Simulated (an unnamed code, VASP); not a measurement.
## CuSO4 (Chalcocyanite): VASP beside the unnamed code

Wanted: the spread between two codes on one cell, functional and k mesh. The cell is taken from a series of runs on this material, whose earlier steps may have relaxed, scaled, displaced or heated it; both programs get it as it stands.

Method: plane waves, with VASP 6.6.1 beside it; PBEsol, DFT+U, in the unnamed code.

### 1. The starting structure

The structure is orthorhombic, space group Pnma (No. 62). The conventional cell has a = 8.409 Å, b = 6.709 Å, c = 4.833 Å, α = 90.00°, β = 90.00°, γ = 90.00°. Cu has 6 O at 1.92 to 2.37 Å nearest. Nearest to S lie 4 O at 1.45 to 1.52 Å. Nearest to O lie 1 S at 1.45 Å and 2 Cu at 2.37 Å. Nearest to O lie 1 S at 1.52 Å and 2 Cu at 2.05 Å. O has 1 S at 1.47 Å and 1 Cu at 1.92 Å nearest. Farther neighbours and most contacts between anions are not listed.

### 2. The unnamed code: single point, PBEsol, DFT+U

The unnamed code runs on its default PAW (the set named soft_2) files.

With cell and atoms fixed, the geometry can't cause a difference; cores, projectors, grids and the points listed under the comparison can.

The input, input.yaml:

```yaml
crystal:
  lattice:
    - [8.409, 0.0, 0.0]
    - [0.0, 6.709, 0.0]
    - [0.0, 0.0, 4.833]
  atoms:
    - { symbol: Cu, position: [0.0, 0.0, 0.0], spin: 1.0 }
    - { symbol: Cu, position: [0.5, 0.0, 0.5], spin: 1.0 }
    - { symbol: Cu, position: [0.5, 0.5, 0.5], spin: 1.0 }
    - { symbol: Cu, position: [0.0, 0.5, 0.0], spin: 1.0 }
    - { symbol: S, position: [0.18363, 0.25, 0.44979] }
    - { symbol: S, position: [0.31637, 0.75, 0.94979] }
    - { symbol: S, position: [0.68363, 0.25, 0.05021] }
    - { symbol: S, position: [0.81637, 0.75, 0.55021] }
    - { symbol: O, position: [0.1293, 0.25, 0.7353] }
    - { symbol: O, position: [0.3707, 0.75, 0.2353] }
    - { symbol: O, position: [0.6293, 0.25, 0.7647] }
    - { symbol: O, position: [0.8707, 0.75, 0.2647] }
    - { symbol: O, position: [0.3646, 0.25, 0.4385] }
    - { symbol: O, position: [0.1354, 0.75, 0.9385] }
    - { symbol: O, position: [0.8646, 0.25, 0.0615] }
    - { symbol: O, position: [0.6354, 0.75, 0.5615] }
    - { symbol: O, position: [0.1328, 0.0674, 0.3083] }
    - { symbol: O, position: [0.3672, 0.9326, 0.8083] }
    - { symbol: O, position: [0.6328, 0.4326, 0.1917] }
    - { symbol: O, position: [0.8672, 0.5674, 0.6917] }
    - { symbol: O, position: [0.8672, 0.9326, 0.6917] }
    - { symbol: O, position: [0.6328, 0.0674, 0.1917] }
    - { symbol: O, position: [0.3672, 0.5674, 0.8083] }
    - { symbol: O, position: [0.1328, 0.4326, 0.3083] }
magnetization:
  spin_polarized: true
kpoints:
  mp_grid: { grid: [4, 4, 6] }
hamiltonian:
  xc: pbesol
  hubbard:
    sites: [{ species: Cu, l: d, u_eff: 6.0 }]
    projectors: ortho-atomic
scf:
  occupations: { method: fermi_dirac, width: 0.1 }
checkpoint:
  write: ground.run
  compress: false
  write_wavefunctions: false
  write_every: 100000
```

Command:

```sh
dft run input.yaml --threads 32 --pin off --max-ram 92160MiB --backend cuda --events-out ev --progress --plain --runs-dir out --max-vram 78GiB
```

Numbers of over 12 decimals in the logs are rounded to 6 here.

What it wrote:

```text
Engine: dft, aarch64-unknown-linux-gnu
Pseudopotentials: kind: paw
Pseudopotential: Cu, paw, valence charge 19, recommended cutoff 420 eV (normal), Cu.paw
Pseudopotential: S, paw, valence charge 6, recommended cutoff 420 eV (normal), S.paw
Pseudopotential: O, paw, valence charge 6, recommended cutoff 420 eV (normal), O.paw
Functional definition: PBEsol
  exchange = pbesol_x
  correlation = pbesol_c
concurrent solve slots: 24 of 32 are kept, ahead of what memory takes: no pass of the eigensolver takes more rounds on 24
[...]
Crystal: 24 atoms, lattice volume = 272.658 Å³
Basis set: ecut = 420 eV, 5315 PW (Γ)
Bands: 124, of which v1, the nominal top of the filled ones, is band 98 counted from 1 (97 counted from 0)
Symmetry: 8 space group operations
Space group: Pnma (ITA 62), of the structure as read, at distance tolerance 6.5e-5 Å
Magnetic group: BNS 62.441 (UNI 539), of the structure as read, at distance tolerance 6.5e-5 Å
k-points: 36 of 96
Non-local potential: Cu, projectors of the file, l = 0: 3, l = 1: 2, l = 2: 3, l = 3: 1
Non-local potential: S, projectors of the file, l = 0: 2, l = 1: 2, l = 2: 2
Non-local potential: O, projectors of the file, l = 0: 2, l = 1: 2, l = 2: 1
PAW form: soft (Blöchl's): semilocal exchange-correlation on the pseudo side does not see the compensation charge
PAW frozen core: Cu, regenerated for the run's functional, and the local potential with it (the file was generated under x = pbe(κ = 0.804, μ = 0.219515), c = pbe(β = 0.066725))
PAW frozen core: S, regenerated for the run's functional, and the local potential with it (the file was generated under x = pbe(κ = 0.804, μ = 0.219515), c = pbe(β = 0.066725))
PAW frozen core: O, regenerated for the run's functional, and the local potential with it (the file was generated under x = pbe(κ = 0.804, μ = 0.219515), c = pbe(β = 0.066725))
PAW one-centre angular grid: Cu, 590 points (default); XC on 64 Gauss nodes
PAW one-centre angular grid: S, 110 points (default); XC on 64 Gauss nodes
PAW one-centre angular grid: O, 110 points (default); XC on 64 Gauss nodes
Initial density: superposition of atomic densities (chi_scale 0.1, normalization cell, long waves kept (reshape's long-wave potential 0.09 eV rms))
Starting moments: Σ|m| = 4 μB on 4 of 24 sites
Initial wavefunctions: pseudopotential atomic-orbital guess
[...]
Functional: x = pbesol(κ = 0.804, μ = 0.123457), c = pbesol(β = 0.046)
SCF iter   1: F=—  HF=-38866.897993 eV  |F-HF|=—  |Δ(HF+E_count)|=         —  Δρ=1.33e-1 (↑4.49e-2 ↓1.33e-1)  dr2=7.44e1  dr2_m=8.37e0  M=0.544 μB ∫|m|=0.611 μB  β_m=0.30  ethr=3.10e-3  ⟨swp⟩=5.8  Hψ=38513  notcnv=0  defer=294
preconditioner: auto → Kerker (q_TF=auto, 2.582 Å⁻¹)  [metal: Δε(μ)=0.003 eV  Ē_g=16.990 eV  σ=0.100 eV  W_gap=0.01  n_scr=72 (ndim 8)  ℏωp=28.8 eV  f_vac=0.094  D(μ)=20.48/eV (n_scr^D=222)]
spin=Collinear: Kerker preconditioning applied to the charge; magnetization (m = ρ↑ − ρ↓) channel mixes plain (no charge-response kernel on spin).
SCF iter   2: F=—  HF=-38853.679548 eV  |F-HF|=—  |Δ(HF+E_count)|=    1.32e1  Δρ=6.52e-2 (↑3.69e-2 ↓6.52e-2)  dr2=2.37e1  dr2_m=3.27e0  M=0.926 μB ∫|m|=0.995 μB  β_m=0.30  ethr=3.10e-3  ⟨swp⟩=3.0  Hψ=18050  notcnv=0  defer=1418
[...]
SCF iter  11: F=—  HF=-38850.126703 eV  |F-HF|=—  |Δ(HF+E_count)|=   1.54e-1  Δρ=4.30e-3 (↑2.15e-3 ↓4.30e-3)  dr2=8.30e-2  dr2_m=3.07e-3  M=3.981 μB ∫|m|=4.164 μB  β_m=0.30  ethr=1.18e-5  ⟨swp⟩=2.0  Hψ=15321  notcnv=0  defer=1406
Mixer restart at iter 11: flushing history
spin-set hold released at iteration 11 (site moments contracting): the magnetisation degrees of freedom join the quasi-Newton model from the next iteration; the mixer history was flushed
SCF iter  12: F=—  HF=-38850.259917 eV  |F-HF|=—  |Δ(HF+E_count)|=   1.33e-1  Δρ=5.15e-3 (↑1.17e-3 ↓5.15e-3)  dr2=9.26e-2  dr2_m=1.12e-2  M=3.990 μB ∫|m|=4.179 μB  β_m=0.42  ethr=1.18e-5  ⟨swp⟩=2.0  Hψ=15582  notcnv=0  defer=1406
[...]
SCF iter  23: F=-38850.452122 eV  HF=-38850.452122 eV  |F-HF|=8.11e-8  |Δ(HF+E_count)|=   9.12e-8  Δρ=2.23e-6 (↑1.57e-6 ↓2.23e-6)  dr2=6.03e-8  dr2_m=1.28e-9  M=3.998 μB ∫|m|=4.181 μB  ethr=5.10e-11  ⟨swp⟩=1.9  Hψ=28381  notcnv=0
SCF 1 converged in 23 iterations: F = -38850.452122 eV  dr2 = 6.03e-8
  greatest PAW one-centre occupation: 1.000 electrons in one spin orbital (limit 2), on the Cu atom at site 3 (counted from 0), in its partial waves of l = 0
concurrent solve slots: 28 of 32 are kept, ahead of what memory takes: no pass of the eigensolver takes more rounds on 28
[...]
Symmetry: 4 space group operations
k-points: 42 of 96
[...]
Starting moments: Σ|m| = 4 μB on 4 of 24 sites; this step starts from the density that it was given
[...]
iter 1 solved again at ethr=3.07e-11 eV; its pass at ethr=5.10e-7 eV (dr2=6.03e-8 eV) is discarded
SCF iter   1: F=—  HF=-38850.452122 eV  |F-HF|=—  |Δ(HF+E_count)|=         —  Δρ=2.22e-6 (↑1.57e-6 ↓2.22e-6)  dr2=6.03e-8  dr2_m=1.28e-9  M=3.998 μB ∫|m|=4.181 μB  ethr=3.07e-11  ⟨swp⟩=1.0  Hψ=47673  notcnv=0
preconditioner: auto → Resta (q_TF=auto, 2.582 Å⁻¹)  ε∞=4.3  [insulator: Δε(μ)=1.163 eV  Ē_g=15.781 eV  σ=0.100 eV  W_gap=0.99  n_scr=72 (ndim 8)  ℏωp=28.8 eV  f_vac=0.131  D(μ)=0.03/eV (n_scr^D=0)  ε∞_Penn≈4.3]
spin=Collinear: Resta preconditioning applied to the charge; magnetization (m = ρ↑ − ρ↓) channel mixes plain (no charge-response kernel on spin).
SCF iter   2: F=—  HF=-38850.434776 eV  |F-HF|=—  |Δ(HF+E_count)|=   1.73e-2  Δρ=2.48e-3 (↑7.32e-4 ↓2.48e-3)  dr2=1.74e-2  dr2_m=2.37e-3  M=3.998 μB ∫|m|=4.174 μB  ethr=5.10e-7  ⟨swp⟩=1.0  Hψ=42149  notcnv=0
SCF iter   3: F=—  HF=-38850.452095 eV  |F-HF|=—  |Δ(HF+E_count)|=   1.73e-2  Δρ=3.38e-4 (↑1.70e-4 ↓3.38e-4)  dr2=4.09e-4  dr2_m=3.52e-5  M=3.998 μB ∫|m|=4.181 μB  ethr=5.10e-7  ⟨swp⟩=1.0  Hψ=28990  notcnv=0
SCF iter   4: F=—  HF=-38850.452119 eV  |F-HF|=—  |Δ(HF+E_count)|=   2.36e-5  Δρ=4.64e-5 (↑1.74e-5 ↓4.64e-5)  dr2=7.51e-6  dr2_m=8.72e-7  M=3.998 μB ∫|m|=4.181 μB  ethr=3.33e-7  ⟨swp⟩=1.0  Hψ=21206  notcnv=0
an SCF along what the orbitals of the run's state read of its open shells (or to have them read: on a GPU, or by another smearing), with 4 of the crystal's symmetry operations given up (42 k-points in place of 36), reached no lower state that the run goes on to. This is no proof of a minimum
SCF converged after 23 iterations
Magnetization: 3.9982 μB (99.9991 up, 96.0009 down)
Absolute magnetization: 4.1261 μB (∫|ρ↑−ρ↓|, with the PAW one-centre terms)
Spin contamination: 0.0037 ħ² per cell (⟨S²⟩ above its minimum at these occupations)
Per-site moments (μB) at R_I (Å): [(0.722193, 0.790416), (0.722193, 0.790416), (0.722193, 0.790416), (0.722193, 0.790416), (0.0040201, 0.599583), (0.0040201, 0.599583), (0.0040201, 0.599583), (0.0040201, 0.599583), (0.016664, 0.599583), (0.016664, 0.599583), (0.016664, 0.599583), (0.016664, 0.599583), (0.086688, 0.628136), (0.086688, 0.628136), (0.086688, 0.628136), (0.086688, 0 [...]
Free energy (F): -38850.452122 eV
Harris-Foulkes:  -38850.452122 eV  (|F-HF|=8.11e-8)
Internal energy: -38850.449614 eV  (E = F + TS)
E sigma→0 (E₀):  -38850.450868 eV
Entropy (-TS):   -0.002508 eV (-0.104 meV/atom)
Fermi energy:    5.863186 eV
--- Per-component energies (eV) ---
  E_band       = -2706.742984
  E_kinetic    = 4476.022990
  E_local      = -30222.561344  (includes V_loc(G=0)·N_el)
  E_nonlocal   = 2448.411575
  E_hartree    = 12689.437972
  E_xc         = -1899.781612
  E_vxc        = -2299.078342  (∫ρ·V_xc dr)
  E_hubbard    = 3.063396  (on-site DFT+U / exact-exchange correction)
  E_vhub       = -105.037088  (the Hubbard potential's part of the band-sum identity)
  E_paw        = -11282.187174  (= ΣΔE_a)
  E_vpaw       = -2383.394507  (= ΣTr[D̂ρ^β])
  E_aug_tail   = 0.040603  (compensation charges beyond the density's cutoff)
  E_ewald      = -15064.533233
  E_core_change = 1.637213  (= ΣΔE_core)
  E_smearing   = -0.002508  (= −TS)
  E_closure    = -0.000000  (closes the sum)
  Σ components = -38850.452122   (vs F -38850.452122, Δ=0.00e0)
Occupation matrices written to <dir>
```

The job ended after 12 s (1 × NVIDIA GB200 (shared by up to 2 runs) with 32 threads of Arm Neoverse V2, shared host; peak memory 4 GiB).

In the SCF lines HF is the Harris–Foulkes energy and dr2 the Hartree energy of the density residual, in eV; the loop may stop once dr2 is under the threshold and the program's other checks hold. Hψ counts applications of the Hamiltonian.

(Part 1 of 2 ends here.)

[Lines on the potential files, build, host, timing and source positions are cut from VASP's logs without a mark.]

[Logs are printed without paths, hosts, clocks, repeated set-up lines and the standing remarks that a program may print on its own settings, such as how far it seeks lower states.]

[Hosts, paths, dates, database ids (printed as entryN), source tags and the programs' standing remarks are cut or masked in the printed files.]

[VASP runs that did not converge can be left out without a line of their own.]
